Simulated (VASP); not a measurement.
# EuGa3Cu (I4mm) in VASP: single point with PBEsol

Aim: the single point of EuGa3Cu with PBEsol.

All numbers are computed with VASP 6.6.1; they aren't measurements. Logs are shortened: lines on timing, memory, paths and dates and some standing lists are left out, and cuts for length are marked.

### Step 1. The cell of the first run

It takes space group I4mm (No. 107, tetragonal). The conventional cell has a = 4.177 Å, b = 4.177 Å, c = 10.429 Å, α = 90.00°, β = 90.00°, γ = 90.00°. Eu (site symmetry 4mm) has 13 Ga at 3.13 to 4.18 Å and 5 Cu at 3.24 to 3.88 Å and 4 Eu at 4.18 Å within 4.2 Å. Within 3.4 Å of Ga (site symmetry 2mm) lie 2 Cu at 2.43 Å and 6 Ga at 2.63 to 2.95 Å and 4 Eu at 3.32 to 3.36 Å. Within 3.2 Å of Ga (site symmetry 4mm) lie 1 Cu at 2.36 Å and 4 Ga at 2.63 Å and 4 Eu at 3.13 Å. Within 3.1 Å of Cu (site symmetry 4mm) lie 5 Ga at 2.36 to 2.43 Å.

### Step 2. Single point, PBEsol, collinear spin, ferromagnetic start

INCAR reads:

```
SYSTEM = EuGa3Cu
PREC = Accurate ; ENCUT = 600
EDIFF = 1E-6 ; ISMEAR = 1
SIGMA = 0.05 ; LREAL = .False.
LASPH = .True. ; NELM = 200
ALGO = Normal ; ISIF = 2
LWAVE = .False. ; LCHARG = .False.
ISPIN = 2 ; MAGMOM = 7.3 0 0 0 0
LORBIT = 11 ; LMAXMIX = 6
GGA = PS ; NBANDS = 46
GGA_COMPAT = .False. ; KPAR = 4
```

KPOINTS reads:

```
Automatic mesh
0
Gamma
  10 10 10
  0 0 0
```

POSCAR reads:

```
EuGa3Cu
1.0
   -2.0882532694      2.0882532694      5.2142774889
    2.0882532694     -2.0882532694      5.2142774889
    2.0882532694      2.0882532694     -5.2142774889
Eu Ga Cu
1 3 1
Direct
    0.1397846440      0.1397846440      0.0000000000
    0.8925555565      0.3925555565      0.5000000000
    0.3925555565      0.8925555565      0.5000000000
    0.7389099919      0.7389099919      0.0000000000
    0.5121942511      0.5121942511      0.0000000000
```

Potentials or basis: VASP PAW PBE potentials, release 64 (Eu, Ga_d, Cu).

Run with:

```sh
$ cat potpaw_PBE.64/Eu/POTCAR potpaw_PBE.64/Ga_d/POTCAR potpaw_PBE.64/Cu/POTCAR > POTCAR
$ mpirun -np 4 vasp_std > vasp.out
```

OUTCAR:

```text
SYSTEM = EuGa3Cu
   PREC = Accurate
   ENCUT = 600
   EDIFF = 1E-6
   ISMEAR = 1
   LREAL = .False.
   LASPH = .True.
   NELM = 200
   ISIF = 2
   ISPIN = 2
   LORBIT = 11
   GGA = PS

 ion  position               nearest neighbor table
   1  0.140  0.140  0.000-   4 3.13   4 3.13   4 3.13   4 3.13
   2  0.893  0.393  0.500-   5 2.43   5 2.43   4 2.63   4 2.63
   3  0.393  0.893  0.500-   5 2.43   5 2.43   4 2.63   4 2.63
   4  0.739  0.739  0.000-   5 2.36   2 2.63   3 2.63   2 2.63   3 2.63   1 3.13   1 3.13   1 3.13
                             1 3.13
   5  0.512  0.512  0.000-   4 2.36   3 2.43   2 2.43   3 2.43   2 2.43

  LATTYP: Found a body centered tetragonal cell.
 ALAT       =     4.1765065388
 C/A-ratio  =     2.4969564589

  Lattice vectors:

 A1 = (  -2.0882532694,   2.0882532694,   5.2142774889)
 A2 = (   2.0882532694,  -2.0882532694,   5.2142774889)
 A3 = (   2.0882532694,   2.0882532694,  -5.2142774889)

Analysis of symmetry for initial positions (statically):
=====================================================================
 Subroutine PRICEL returns:
 Original cell was already a primitive cell.

 Routine SETGRP: Setting up the symmetry group for a
 body centered tetragonal supercell.

 Subroutine GETGRP returns: Found  8 space group operations
 (whereof  8 operations were pure point group operations)
 out of a pool of 16 trial point group operations.

The static configuration has the point symmetry C_4v.

Analysis of symmetry for dynamics (positions and initial velocities):
=====================================================================
 Subroutine PRICEL returns:
 Original cell was already a primitive cell.

 Routine SETGRP: Setting up the symmetry group for a
 body centered tetragonal supercell.

 Subroutine GETGRP returns: Found  8 space group operations
 (whereof  8 operations were pure point group operations)
 out of a pool of 16 trial point group operations.

The dynamic configuration has the point symmetry C_4v.

Analysis of structural, dynamic, and magnetic symmetry:
=====================================================================
 Subroutine PRICEL returns:
 Original cell was already a primitive cell.

 Routine SETGRP: Setting up the symmetry group for a
 body centered tetragonal supercell.

 Subroutine GETGRP returns: Found  8 space group operations
 (whereof  8 operations were pure point group operations)
 out of a pool of 16 trial point group operations.

The overall configuration has the point symmetry C_4v.

 Subroutine INISYM returns: Found  8 space group operations
 (whereof  8 operations are pure point group operations),
 and found     1 'primitive' translations

----------------------------------------------------------------------------------------

                                     Primitive cell

  volume of cell :      90.9537

  direct lattice vectors                    reciprocal lattice vectors
    -2.088253269  2.088253269  5.214277489     0.000000000  0.239434559  0.095890562
     2.088253269 -2.088253269  5.214277489     0.239434559  0.000000000  0.095890562
     2.088253269  2.088253269 -5.214277489     0.239434559  0.239434559  0.000000000

  length of vectors
     5.992519768  5.992519768  5.992519768     0.257922290  0.257922290  0.338611600

  position of ions in fractional coordinates (direct lattice)
     0.139784644  0.139784644  0.000000000
     0.892555556  0.392555556  0.500000000
     0.392555556  0.892555556  0.500000000
     0.738909992  0.738909992  0.000000000
     0.512194251  0.512194251  0.000000000

  ion indices of the primitive-cell ions
   primitive index   ion index
                 1           1
                 2           2
                 3           3
                 4           4
                 5           5

----------------------------------------------------------------------------------------

 KPOINTS: Automatic mesh

Automatic generation of k-mesh.
 Grid dimensions read from file:
 generate k-points for:   10   10   10

 Generating k-lattice:

  Cartesian coordinates                     Fractional coordinates (reciprocal lattice)
     0.000000000  0.023943456  0.009589056     0.100000000  0.000000000  0.000000000
     0.023943456  0.000000000  0.009589056     0.000000000  0.100000000  0.000000000
     0.023943456  0.023943456  0.000000000     0.000000000  0.000000000  0.100000000

  Length of vectors
     0.025792229  0.025792229  0.033861160

  Shift w.r.t. Gamma in fractional coordinates (k-lattice)
     0.000000000  0.000000000  0.000000000

 Subroutine IBZKPT returns following result:
 ===========================================

 Found    102 irreducible k-points:

 Following reciprocal coordinates:
            Coordinates               Weight
  0.000000  0.000000  0.000000      1.000000
  0.100000  0.000000 -0.000000      8.000000
  0.200000  0.000000 -0.000000      8.000000
  0.300000  0.000000 -0.000000      8.000000
  0.400000  0.000000 -0.000000      8.000000
  0.500000  0.000000 -0.000000      4.000000
[... 16 lines left out ...]
  0.300000  0.300000 -0.000000      8.000000
  0.400000  0.300000 -0.000000     16.000000
 [... further k-points ...]
   k-points           NKPTS =    102   k-points in BZ     NKDIM =    102   number of bands    NBANDS=     46
   number of dos      NEDOS =    301   number of ions     NIONS =      5
   total plane-waves  NPLWV = 110592
   dimension x,y,z NGX =    48 NGY =   48 NGZ =   48
   dimension x,y,z NGXF=    96 NGYF=   96 NGZF=   96
   ions per type =               1   3   1
   NGX,Y,Z   is equivalent  to a cutoff of  13.32, 13.32, 13.32 a.u.
   NGXF,Y,Z  is equivalent  to a cutoff of  26.63, 26.63, 26.63 a.u.
 SYSTEM =  EuGa3Cu
   PREC   = accura    normal or accurate (medium, high low for compatibility)
   ISTART =      0    job   : 0-new  1-cont  2-samecut
   ICHARG =      2    charge: 1-file 2-atom 10-const
   ISPIN  =      2    spin polarized calculation?
   LNONCOLLINEAR =      F non collinear calculations
   LSORBIT =      F    spin-orbit coupling
   LASPH  =      T    aspherical Exc in radial PAW
   ENCUT  =  600.0 eV  44.10 Ry    6.64 a.u.  11.97 11.97 11.97*2*pi/ulx,y,z
   NELM   =    200;   NELMIN=  2; NELMDL= -5     # of ELM steps
   EDIFF  = 0.1E-05   stopping-criterion for ELM
   LREAL  =      F    real-space projection
   EDIFFG = 0.1E-04   stopping-criterion for IOM
   NSW    =      0    number of steps for IOM
   IBRION =     -1    ionic relax: 0-MD 1-quasi-New 2-CG
   NFREE  =      0    steps in history (QN), initial steepest desc. (CG)
   ISIF   =      2    stress and relaxation
   ISYM   =      2    0-nonsym 1-usesym 2-fastsym
   POTIM  = 0.5000    time-step for ionic-motion
   TEBEG  =    0.0;   TEEND  =   0.0 temperature during run
   PSTRESS=    0.0 pullay stress
   NELECT =      67.0000    total number of electrons
   NUPDOWN=      -1.0000    fix difference up-down
   EMIN   =  10.00;   EMAX   =-10.00  energy-range for DOS
   EFERMI =   0.00;   METHOD = LEGACY
   ISMEAR =     1;   SIGMA  =   0.05  broadening in eV -4-tet -1-fermi 0-gaus
   EFERMI_NEDOS =   21; number of points for ismear=-14 and -15
   IALGO  =     38    algorithm
   IMIX   =      4    mixing-type and parameters
     AMIX     =   0.40;   BMIX     =  1.00
     AMIX_MAG =   1.60;   BMIX_MAG =  1.00
  volume/ion in A,a.u.               =      18.19       122.76
  Fermi-wavevector in a.u.,A,eV,Ry     =   1.478517  2.793992 29.742499  2.186012
  Thomas-Fermi vector in A             =   2.592788
   LORBIT       =     11    0 simple, 1 ext, 2 COOP (PROOUT), +10 PAW based schemes
   GGA     = PS    functional components
   LHFCALC =     F    Hartree Fock is set to
   AEXX    =    0.0000 exact exchange contribution
   IVDW    =     0    specifies the selected vdW correction
   LEPSILON=     F    determine dielectric tensor
   LRPA    =     F    only Hartree local field effects (RPA)
 spin polarized calculation
 Methfessel and Paxton  Order N= 1 SIGMA  =   0.05
  energy-cutoff  :      600.00
  volume of cell :       90.95
 maximum number of plane-waves:      3076
   NGX = 23   NGY = 23   NGZ = 23

 number of electron      67.0000003 magnetization       6.8455014

 Free energy of the ion-electron system (eV)
  ---------------------------------------------------
  ext. energy  EPLUGINS =         0.00000000
  ---------------------------------------------------
  free energy    TOTEN  =       -28.52416181 eV

  energy without entropy =      -28.52393288  energy(sigma->0) =      -28.52408550

 E-fermi :   5.3945     XC(G=0): -11.5202

 val. band max:        5.3934406813   @ k =  -0.4000   0.4000   0.4000
 cond. band min:       5.3958357797   @ k =   0.5000   0.2000  -0.0000
 fundamental gap:      0.0023950984
 Fermi energy:         5.3945100305

 spin component 1

 k-point     1 :       0.0000    0.0000    0.0000
  band No.  band energies     occupation
      1     -35.6793      1.00000
      2     -14.4989      1.00000
      3     -14.3551      1.00000
      4     -14.3551      1.00000
      5      -9.4596      1.00000
      6      -9.4403      1.00000
[... 37 lines left out ...]
     44      10.6262      0.00000
     45      10.6262      0.00000

 k-point     2 :       0.1000    0.0000   -0.0000
  band No.  band energies     occupation
      1     -35.6788      1.00000
      2     -14.4976      1.00000
      3     -14.3708      1.00000
      4     -14.3541      1.00000
      5      -9.4521      1.00000
      6      -9.4377      1.00000
[... 1048 lines left out ...]
 k-point    24 :       0.4000    0.3000   -0.0000
  band No.  band energies     occupation
      1     -35.6719      1.00000
      2     -14.4824      1.00000
      3     -14.4763      1.00000
      4     -14.4390      1.00000
      5      -9.4131      1.00000
      6      -9.3751      1.00000
[... 37 lines left out ...]
     44      11.3294      0.00000
     45      11.9095      0.00000

 [... further k-points ...]

 spin component 2

 k-point     1 :       0.0000    0.0000    0.0000
  band No.  band energies     occupation
      1     -32.6831      1.00000
      2     -12.3542      1.00000
      3     -12.1798      1.00000
      4     -12.1798      1.00000
      5      -9.4611      1.00000
      6      -9.4374      1.00000
[... 37 lines left out ...]
     44      11.4702      0.00000
     45      11.4702      0.00000

 k-point     2 :       0.1000    0.0000   -0.0000
  band No.  band energies     occupation
      1     -32.6824      1.00000
      2     -12.3526      1.00000
      3     -12.2020      1.00000
      4     -12.1787      1.00000
      5      -9.4534      1.00000
      6      -9.4354      1.00000
[... 1048 lines left out ...]
 k-point    24 :       0.4000    0.3000   -0.0000
  band No.  band energies     occupation
      1     -32.6730      1.00000
      2     -12.3526      1.00000
      3     -12.3254      1.00000
      4     -12.2940      1.00000
      5      -9.4145      1.00000
      6      -9.3764      1.00000
[... 37 lines left out ...]
     44      12.0099      0.00000
     45      12.5845      0.00000

 [... further k-points ...]

 [bands above 45 left out]

------------------------ aborting loop because EDIFF is reached ----------------------------------------

  FORCE on cell =-STRESS in cart. coord.  units (eV):
  Direction    XX          YY          ZZ          XY          YZ          ZX
  --------------------------------------------------------------------------------------
  -------------------------------------------------------------------------------------
  Total        0.0627127      0.0627127      0.0769346      0.0000000      0.0000000     -0.0000000
  in kB        1.1047033      1.1047033      1.3552267      0.0000000      0.0000000     -0.0000000
  external PRESSURE =       1.1882111 kB  Pullay stress =       0.0000000 kB

 VOLUME and BASIS-vectors are now :
 -----------------------------------------------------------------------------
  energy-cutoff  :      600.00
  volume of cell :       90.95
      direct lattice vectors                 reciprocal lattice vectors
    -2.088253269  2.088253269  5.214277489     0.000000000  0.239434559  0.095890562
     2.088253269 -2.088253269  5.214277489     0.239434559  0.000000000  0.095890562
     2.088253269  2.088253269 -5.214277489     0.239434559  0.239434559  0.000000000

 POSITION                                       TOTAL-FORCE (eV/Angst)
 -----------------------------------------------------------------------------------
      0.00000      0.00000      1.45775        -0.000000     -0.000000     -0.000154
      0.00000      2.08825      4.09379         0.000000     -0.000000     -0.011019
      2.08825      0.00000      4.09379        -0.000000      0.000000     -0.011019
      0.00000      0.00000      7.70576         0.000000      0.000000      0.005578
      0.00000      0.00000      5.34145        -0.000000     -0.000000      0.016614
 -----------------------------------------------------------------------------------
    total drift:                               -0.000000     -0.000000      0.000025

  FREE ENERGIE OF THE ION-ELECTRON SYSTEM (eV)
  ---------------------------------------------------
  free  energy   TOTEN  =       -28.5241618143 eV

  energy  without entropy=      -28.5239328793  energy(sigma->0) =      -28.52408550

 total charge

# of ion       s       p       d       f       tot
--------------------------------------------------
    1        2.032   5.708   0.419   6.531  14.690
    2        0.920   0.785   9.969   0.000  11.673
    3        0.920   0.785   9.969   0.000  11.673
    4        0.953   0.836   9.961   0.000  11.750
    5        0.499   0.455   9.136   0.000  10.091
--------------------------------------------------
tot          5.324   8.568  39.454   6.531  59.878

 magnetization (x)

# of ion       s       p       d       f       tot
--------------------------------------------------
    1       -0.010  -0.096   0.086   6.500   6.480
    2       -0.008   0.002   0.002   0.000  -0.005
    3       -0.008   0.002   0.002   0.000  -0.005
    4       -0.010  -0.005   0.004   0.000  -0.011
    5       -0.007   0.004   0.004   0.000   0.001
--------------------------------------------------
tot         -0.043  -0.093   0.098   6.500   6.462
```

Wall time 18 min (4 MPI ranks of Intel Xeon Platinum 8488C (Sapphire Rapids), shared host); peak memory 1.1 GiB.

What came out:

```
Free energy                                           : -28.5242 eV
Pressure                                              : 0.1 GPa
Largest force                                         : 0.017 eV/Å
Net moment                                            : 6.85 μB per cell
Site moments                                          : Eu +6.48; Ga -0.01; Cu +0.00 μB
Valence electrons inside the program's atomic spheres : Eu 14.69; Ga 11.67, 11.75 (each value once); Cu 10.09
```

Forces in eV/Å, atoms in the order of the input:
```
Eu   0.000  0.000  0.000
Ga   0.000  0.000 -0.011
Ga   0.000  0.000 -0.011
Ga   0.000  0.000  0.006
Cu   0.000  0.000  0.017
```

Caveat: the PAW data sets were made with another functional, which shifts forces and pressure a little; spin-orbit coupling is left out, which moves the levels of the heavy elements; semilocal functionals describe open f shells poorly, which spoils levels, moments and volumes. The state reached can hang on the start; a lower one may exist.
